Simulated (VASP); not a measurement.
## TiC: pressure against volume, fitted and tested on a withheld row

The database entry behind the starting cell differs from later determinations by our own check (0.1 to 0.3 % short, probably kX units), so it need not match the best structure at ambient conditions.

System: TiC, 1 Ti and 1 C in the cell, space group Fm-3m. From the study “TiC: structure and properties in VASP”.

Method: LDA; plane waves and PAW (Ti_sv, C) (VASP 6.6.1). Settings shared by all rows: PAW datasets (Ti_sv, C), PAW release LDA 64, 9×9×9 k-mesh, ENCUT 520 eV, ISMEAR 0, SIGMA 0.05 eV. The k-sampling is coarse for a metal, so the Fermi level, pressures and the shape of the cell carry errors. No search among competing phases was made, and a listed structure need not be the one stable at ambient conditions. All values are for a static lattice at zero temperature.

Each row is one run; the cell is scaled evenly and the fractional positions agree within 0.0002.

The table, with one value held back:

| volume (Å³/atom) | pressure (GPa) |
| --- | --- |
| 9.1135 | 19.50 |
| 9.3074 | 12.33 |
| 9.5013 | 5.85 |
| 9.6952 | -0.07 |
| 9.8891 | ? |
| 10.083 | -10.22 |
| 10.277 | -14.57 |

What pressure should the row at volume = 9.8891 Å³/atom hold? Fit a suitable law to the other rows.

**Law.** The bulk modulus is B = −dP/d ln V, and it changes with volume, so the pressure is fitted as a parabola in u = ln(V/9.6952). In symbols, P = c0 + c1 u + c2 u², with pressure in GPa.

**Fit.** Least squares on 6 rows gives c0 = -0.067799, c1 = -281.333 and c2 = 561.106.

```
volume (Å³/atom)          u  computed      fit  computed − fit
          9.1135  -0.061874     19.50   19.488           0.012
          9.3074  -0.040821     12.33   12.352          -0.022
          9.5013  -0.020202      5.85    5.845           0.005
          9.6952          0     -0.07   -0.068          -0.002
          10.083    0.03922    -10.22  -10.239           0.019
          10.277   0.058277    -14.57  -14.558          -0.012
```

At V = 9.6952, where u = 0, the slope gives B = −dP/d ln V = 281 GPa. The fit crosses zero pressure at u = -2.4e-4, V = 9.693 Å³/atom.

**Prediction.** At volume = 9.8891 Å³/atom, u = 0.019802, so the law predicts -5.419 GPa. The computed value is -5.38 GPa, 0.039 above the prediction (0.7 % of it). The row lies between fitted rows, so this is an interpolation. The miss is 2.8 times the rms residual of the fit, 0.014.

Measured cost of this study's runs, whether or not they are used above (VASP, SCF, LDA, TiC, 2 atoms, k-mesh 9×9×9, cutoff 520 eV): 7 runs, 8 to 12 s each, on 2 MPI ranks of AMD EPYC 7R43 (Zen 3), shared host.

[Lines on the potential files, build, host, timing and source positions are cut from VASP's logs without a mark.]

[Logs are printed without paths, hosts, clocks, repeated set-up lines and the standing remarks that a program may print on its own settings, such as how far it seeks lower states.]

[Hosts, paths, dates, database ids (printed as entryN), source tags and the programs' standing remarks are cut or masked in the printed files.]

[A measured line is paired with the nearest computed mode of its activity, which favours agreement.]

[In band tables of VASP the shares of atoms and orbitals are scaled to a sum of 1 inside the atoms' spheres.]
